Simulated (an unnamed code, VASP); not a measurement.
# SnO2: VASP beside the unnamed code, part 2 of 2

Wanted: the spread between two codes on one cell, functional and k mesh. The cell is taken from a series of runs on this material, whose earlier steps may have relaxed, scaled, displaced or heated it; both programs get it as it stands.

VASP 6.6.1 and the unnamed code.

So far: The starting structure; the unnamed code: relaxation of cell and atoms, PBEsol.

## Step 3: VASP: relaxation of cell and atoms, PBEsol

Level of this step: PBEsol; plane waves and PAW (Sn_d, O) (VASP).

The same cell, functional and mesh now go to VASP, with its own data sets.

Lines of VASP's logs that name or quote its potential files are left out.

The input, INCAR:

```
SYSTEM = SnO2
PREC = Accurate
ENCUT = 600
EDIFF = 1E-07
NELM = 120
ISMEAR = 0
SIGMA = 0.01
LREAL = .FALSE.
ALGO = Normal
GGA = PS
NBANDS = 64
LORBIT = 11
LWAVE = .FALSE.
LCHARG = .FALSE.
ISIF = 3
IBRION = 2
NSW = 80
EDIFFG = -0.005
LASPH = .TRUE.
GGA_COMPAT = .FALSE.
NELMIN = 4
EFERMI = MIDGAP
KPAR = 2
```

The input, POSCAR:

```
SnO2
1.0
    0.0000000000      4.4691680000      4.4691680000
    4.4691680000      0.0000000000      4.4691680000
    4.4691680000      4.4691680000      0.0000000000
Sn O
4 8
Direct
    0.1250000000      0.1250000000      0.6250000000
    0.6250000000      0.1250000000      0.1250000000
    0.1250000000      0.6250000000      0.1250000000
    0.1250000000      0.1250000000      0.1250000000
    0.8906378659      0.8906378659      0.8906378659
    0.8906378659      0.3280864022      0.8906378659
    0.8906378659      0.8906378659      0.3280864022
    0.3280864022      0.8906378659      0.8906378659
    0.9219135978      0.3593621341      0.3593621341
    0.3593621341      0.3593621341      0.9219135978
    0.3593621341      0.9219135978      0.3593621341
    0.3593621341      0.3593621341      0.3593621341
```

The input, KPOINTS:

```
Automatic mesh
0
Gamma
6 6 6
0 0 0
```

PAW data sets: Sn_d and O (PBE family, release 64).

Command:

```
> mpirun -np 2 vasp_std
```

Numbers of over 12 decimals in the logs are rounded to 6 here.

What it wrote:

```text
[banner, memory and clock lines left out]
running    2 mpi-ranks, on    1 nodes
 distrk:  each k-point on    1 cores,    2 groups
 distr:  one band on    1 cores,    1 groups

 POSCAR found type information on POSCAR SnO
 POSCAR found :  2 types and      12 ions
|                                                                             |
|               ----> ADVICE to this user running VASP <----                  |
|                                                                             |
|     You enforced a specific xc type in the INCAR file but a different       |
|     [... a line on the potential file left out ...]
|     I HOPE YOU KNOW WHAT YOU ARE DOING!                                     |
|                                                                             |

 LDA part: xc-table for (Slater+PW92), standard interpolation
 POSCAR, INCAR and KPOINTS ok, starting setup
 FFT: planning ... GRIDC
 FFT: planning ... GRID_SOFT
 FFT: planning ... GRID
 WAVECAR not read
 entering main loop
       N       E                     dE             d eps       ncg     rms          rms(c)
DAV:   1     0.168784773275E+04    0.16878E+04   -0.52743E+04  2360   0.263E+03
DAV:   2     0.283977804999E+03   -0.14039E+04   -0.13334E+04  2184   0.826E+02
DAV:   3    -0.559697414012E+02   -0.33995E+03   -0.33249E+03  2272   0.288E+02
DAV:   4    -0.861756561979E+02   -0.30206E+02   -0.29846E+02  2512   0.943E+01
DAV:   5    -0.870900258696E+02   -0.91437E+00   -0.91085E+00  2448   0.172E+01    0.198E+01
DAV:   6    -0.767468622510E+02    0.10343E+02   -0.35950E+01  3272   0.674E+01    0.818E+00
DAV:   7    -0.768873868794E+02   -0.14052E+00   -0.43742E+00  2312   0.860E+00    0.446E+00
DAV:   8    -0.767970101595E+02    0.90377E-01   -0.63186E-01  2984   0.498E+00    0.111E+00
DAV:   9    -0.767665919065E+02    0.30418E-01   -0.15140E-01  3128   0.394E+00    0.190E-01
DAV:  10    -0.767689636119E+02   -0.23717E-02   -0.15785E-02  2768   0.946E-01    0.102E-01
DAV:  11    -0.767693426167E+02   -0.37900E-03   -0.10734E-03  2768   0.261E-01    0.376E-02
DAV:  12    -0.767693796713E+02   -0.37055E-04   -0.92495E-05  2632   0.517E-02    0.228E-02
DAV:  13    -0.767693791058E+02    0.56549E-06   -0.59169E-05  3072   0.483E-02    0.854E-03
DAV:  14    -0.767693783147E+02    0.79111E-06   -0.51314E-06  2432   0.122E-02    0.436E-03
DAV:  15    -0.767693785636E+02   -0.24898E-06   -0.42515E-07  2312   0.299E-03    0.214E-03
DAV:  16    -0.767693787485E+02   -0.18483E-06   -0.49136E-08  1392   0.157E-03    0.559E-04
DAV:  17    -0.767693787879E+02   -0.39481E-07   -0.48992E-08  1408   0.107E-03
   1 F= -.76769379E+02 E0= -.76769379E+02  d E =-.767694E+02
[...]
2 F= -.76768311E+02 E0= -.76768311E+02  d E =0.106792E-02
[...]
3 F= -.76770725E+02 E0= -.76770725E+02  d E =-.134649E-02
[...]
4 F= -.76770725E+02 E0= -.76770725E+02  d E =-.134605E-02
 curvature:  -0.21 expect dE=-0.311E-05 dE for cont linesearch -0.459E-06
 ZBRENT: accuracy reached
 trial: gam=-0.01615 g(F)=  0.144E-04 g(S)=  0.261E-06 ort = 0.117E-03 (trialstep = 0.884E+00)
 search vector abs. value=  0.125E-04
 bond charge predicted
       N       E                     dE             d eps       ncg     rms          rms(c)
DAV:   1    -0.767707529126E+02   -0.28118E-04   -0.26080E-03  2112   0.321E-01    0.324E-02
DAV:   2    -0.767707366831E+02    0.16229E-04   -0.85142E-05  2296   0.590E-02    0.119E-02
DAV:   3    -0.767707331227E+02    0.35604E-05   -0.11036E-05  2896   0.358E-02    0.348E-03
DAV:   4    -0.767707331635E+02   -0.40787E-07   -0.19472E-06  2960   0.170E-02    0.163E-03
DAV:   5    -0.767707334063E+02   -0.24277E-06   -0.83288E-07  2176   0.536E-03    0.455E-04
DAV:   6    -0.767707335595E+02   -0.15322E-06   -0.30574E-08  1296   0.968E-04    0.247E-04
DAV:   7    -0.767707337249E+02   -0.16537E-06   -0.82593E-09  1280   0.727E-04    0.129E-04
DAV:   8    -0.767707336964E+02    0.28514E-07   -0.39541E-09  1248   0.501E-04
   5 F= -.76770734E+02 E0= -.76770734E+02  d E =-.886290E-05
 trial-energy change:   -0.000009  1 .order   -0.000009   -0.000011   -0.000008
 step:   2.6981(harm=  2.6981)  dis= 0.00038  next Energy=   -76.770742 (dE=-0.172E-04)
 reached required accuracy - stopping structural energy minimisation
```

Hardware: 2 MPI ranks of Intel Xeon Platinum 8488C (Sapphire Rapids), shared host.

From OUTCAR (step 3):

```text
ion  position               nearest neighbor table
   1  0.125  0.125  0.625-   6 2.10   8 2.10   9 2.10  11 2.10   5 2.10  12 2.10   4 3.16   2 3.16
                             3 3.16   4 3.16   3 3.16   2 3.16
   2  0.625  0.125  0.125-   6 2.10   7 2.10  10 2.10  11 2.10   5 2.10  12 2.10   4 3.16   1 3.16
                             3 3.16   1 3.16   3 3.16   4 3.16
   3  0.125  0.625  0.125-   7 2.10   8 2.10   9 2.10  10 2.10   5 2.10  12 2.10   4 3.16   1 3.16
                             1 3.16   2 3.16   4 3.16   2 3.16
   4  0.125  0.125  0.125-   6 2.10   7 2.10   8 2.10   9 2.10  10 2.10  11 2.10   1 3.16   2 3.16
                             3 3.16   1 3.16   3 3.16   2 3.16
   5  0.891  0.891  0.891-   1 2.10   2 2.10   3 2.10
   6  0.891  0.328  0.891-   1 2.10   2 2.10   4 2.10
   7  0.891  0.891  0.328-   2 2.10   3 2.10   4 2.10
   8  0.328  0.891  0.891-   1 2.10   3 2.10   4 2.10
   9  0.922  0.359  0.359-   1 2.10   3 2.10   4 2.10
  10  0.359  0.359  0.922-   2 2.10   3 2.10   4 2.10
  11  0.359  0.922  0.359-   1 2.10   2 2.10   4 2.10
  12  0.359  0.359  0.359-   1 2.10   2 2.10   3 2.10

  LATTYP: Found a face centered cubic cell.
 ALAT       =     8.9383360000

 Subroutine GETGRP returns: Found 48 space group operations
 (whereof 24 operations were pure point group operations)

The static configuration has the point symmetry T_d .
 The point group associated with its full space group is O_h .

 Found     16 irreducible k-points:

   k-points           NKPTS =     16   k-points in BZ     NKDIM =     16   number of bands    NBANDS=     64

   dimension x,y,z NGX =    50 NGY =   50 NGZ =   50
   dimension x,y,z NGXF=   100 NGYF=  100 NGZF=  100

   ENCUT  =  600.0 eV  44.10 Ry    6.64 a.u.  12.62 12.62 12.62*2*pi/ulx,y,z

   NELECT =     104.0000    total number of electrons

 k-points in reciprocal lattice and weights: Automatic mesh
   0.00000000  0.00000000  0.00000000       0.005
   0.16666667  0.00000000  0.00000000       0.037
   0.33333333  0.00000000  0.00000000       0.037
   0.50000000  0.00000000  0.00000000       0.019
   0.16666667  0.16666667  0.00000000       0.028
   0.33333333  0.16666667  0.00000000       0.111
   0.50000000  0.16666667  0.00000000       0.111
  -0.33333333  0.16666667  0.00000000       0.111
  -0.16666667  0.16666667  0.00000000       0.056
[...]
-0.33333333  0.33333333  0.16666667       0.111
  -0.33333333  0.50000000  0.16666667       0.056

 average (electrostatic) potential at core
       1-102.1408       2-102.1408       3-102.1408       4-102.1408       5 -70.6177
       6 -70.6177       7 -70.6177       8 -70.6177       9 -70.6177      10 -70.6177
      11 -70.6177      12 -70.6177

 E-fermi :   3.7080

 k-point     1 :       0.0000    0.0000    0.0000
  band No.  band energies     occupation
    ...
     48       2.3273      2.00000
     49       2.3273      2.00000
     50       2.7325      2.00000
     51       2.7325      2.00000
     52       2.7325      2.00000
     53       4.6835      0.00000
     54       8.1728      0.00000
     55       8.1728      0.00000
     56       8.1728      0.00000
     57       8.6780      0.00000
    ...

 k-point     2 :       0.1667    0.0000    0.0000
  band No.  band energies     occupation
    ...
     48       2.3525      2.00000
     49       2.3525      2.00000
     50       2.6672      2.00000
     51       2.6965      2.00000
     52       2.6965      2.00000
     53       5.1019      0.00000
     54       8.2119      0.00000
     55       8.2644      0.00000
     56       8.2644      0.00000
     57       8.6944      0.00000
    ...

 k-point     3 :       0.3333    0.0000    0.0000
  band No.  band energies     occupation
    ...
     48       2.4047      2.00000
     49       2.4047      2.00000
     50       2.5216      2.00000
     51       2.6067      2.00000
     52       2.6067      2.00000
     53       5.9061      0.00000
     54       8.1385      0.00000
     55       8.4470      0.00000
     56       8.4470      0.00000
     57       8.7879      0.00000
    ...

  Total       -0.0008658     -0.0008658     -0.0008658     -0.0000000      0.0000000     -0.0000000
  in kB       -0.0077464     -0.0077464     -0.0077464     -0.0000000      0.0000000     -0.0000000
  external PRESSURE =      -0.0077464 kB  Pullay stress =       0.0000000 kB

  energy-cutoff  :      600.00
  volume of cell :      179.06
      direct lattice vectors                 reciprocal lattice vectors
     0.000000000  4.473630492  4.473630492    -0.111766048  0.111766048  0.111766048
     4.473630492  0.000000000  4.473630492     0.111766048 -0.111766048  0.111766048
     4.473630492  4.473630492  0.000000000     0.111766048  0.111766048 -0.111766048

 POSITION                                       TOTAL-FORCE (eV/Angst)
 -----------------------------------------------------------------------------------
      3.35522      3.35522      1.11841        -0.000000     -0.000000     -0.000000
      1.11841      3.35522      3.35522        -0.000000     -0.000000     -0.000000
      3.35522      1.11841      3.35522        -0.000000     -0.000000     -0.000000
      1.11841      1.11841      1.11841        -0.000000     -0.000000     -0.000000
      7.96789      7.96789      7.96789        -0.002487     -0.002487     -0.002487
      5.45300      7.96789      5.45300         0.002487     -0.002487      0.002487
      5.45300      5.45300      7.96789         0.002487      0.002487     -0.002487
      7.96789      5.45300      5.45300        -0.002487      0.002487      0.002487
      3.21619      5.73108      5.73108         0.002487     -0.002487     -0.002487
      5.73108      5.73108      3.21619        -0.002487     -0.002487      0.002487
      5.73108      3.21619      5.73108        -0.002487      0.002487     -0.002487
      3.21619      3.21619      3.21619         0.002487      0.002487      0.002487
 -----------------------------------------------------------------------------------
    total drift:                                0.000000      0.000000      0.000000

  FREE ENERGIE OF THE ION-ELECTRON SYSTEM (eV)
  ---------------------------------------------------
  free  energy   TOTEN  =       -76.7707336964 eV

  energy  without entropy=      -76.7707336964  energy(sigma->0) =      -76.77073370

 reached required accuracy - stopping structural energy minimisation

 total charge
# of ion       s       p       d       tot
------------------------------------------
    1        0.926   1.083  10.334  12.342
    2        0.926   1.083  10.334  12.342
    3        0.926   1.083  10.334  12.342
    4        0.926   1.083  10.334  12.342
    5        1.570   3.411   0.000   4.980
    6        1.570   3.411   0.000   4.980
    7        1.570   3.411   0.000   4.980
    8        1.570   3.411   0.000   4.980
    9        1.570   3.411   0.000   4.980
   10        1.570   3.411   0.000   4.980
   11        1.570   3.411   0.000   4.980
   12        1.570   3.411   0.000   4.980
--------------------------------------------------
tot         16.259  31.618  41.335  89.212

[... 3 further parts left out ...]
```

The gap is read on the k-mesh alone, so it is an upper bound where the band edges lie off the mesh. The run keeps the 48 symmetry operations of its start, so it cannot find a distortion of lower symmetry.

## Step 4: Side by side

Known differences besides the potentials themselves: fixed occupations in the unnamed code, narrow Gaussian smearing in VASP; the unnamed code makes its cores anew for this functional, VASP keeps those of its PBE data sets; the unnamed code adds a Pulay correction to the stress that steers its cell, VASP none. Total energies have different zeros and are not compared.

Both answers:

| quantity | unnamed code | VASP | difference |
| --- | --- | --- | --- |
| volume (Å³) | 178.53 | 179.06 | -0.30 % |
| edge a after relaxation, in the typed setting (Å) | 6.320 | 6.327 | -0.10 % |

## Step 5: Summary of results

- difference in volume (relaxation of cell and atoms, PBEsol): -0.30 %

In words: The difference in volume is -0.30 % (relaxation of cell and atoms, PBEsol), within the 1.2 % picked in this series as the mark of a large difference, as far as the stopping tolerances let one tell. How closely two codes agree says nothing of how well the functional describes the real material.

[Lines on the potential files, build, host, timing and source positions are cut from VASP's logs without a mark.]

[Logs are printed without paths, hosts, clocks, repeated set-up lines and the standing remarks that a program may print on its own settings, such as how far it seeks lower states.]

[Hosts, paths, dates, database ids (printed as entryN), source tags and the programs' standing remarks are cut or masked in the printed files.]

[VASP runs that did not converge can be left out without a line of their own.]
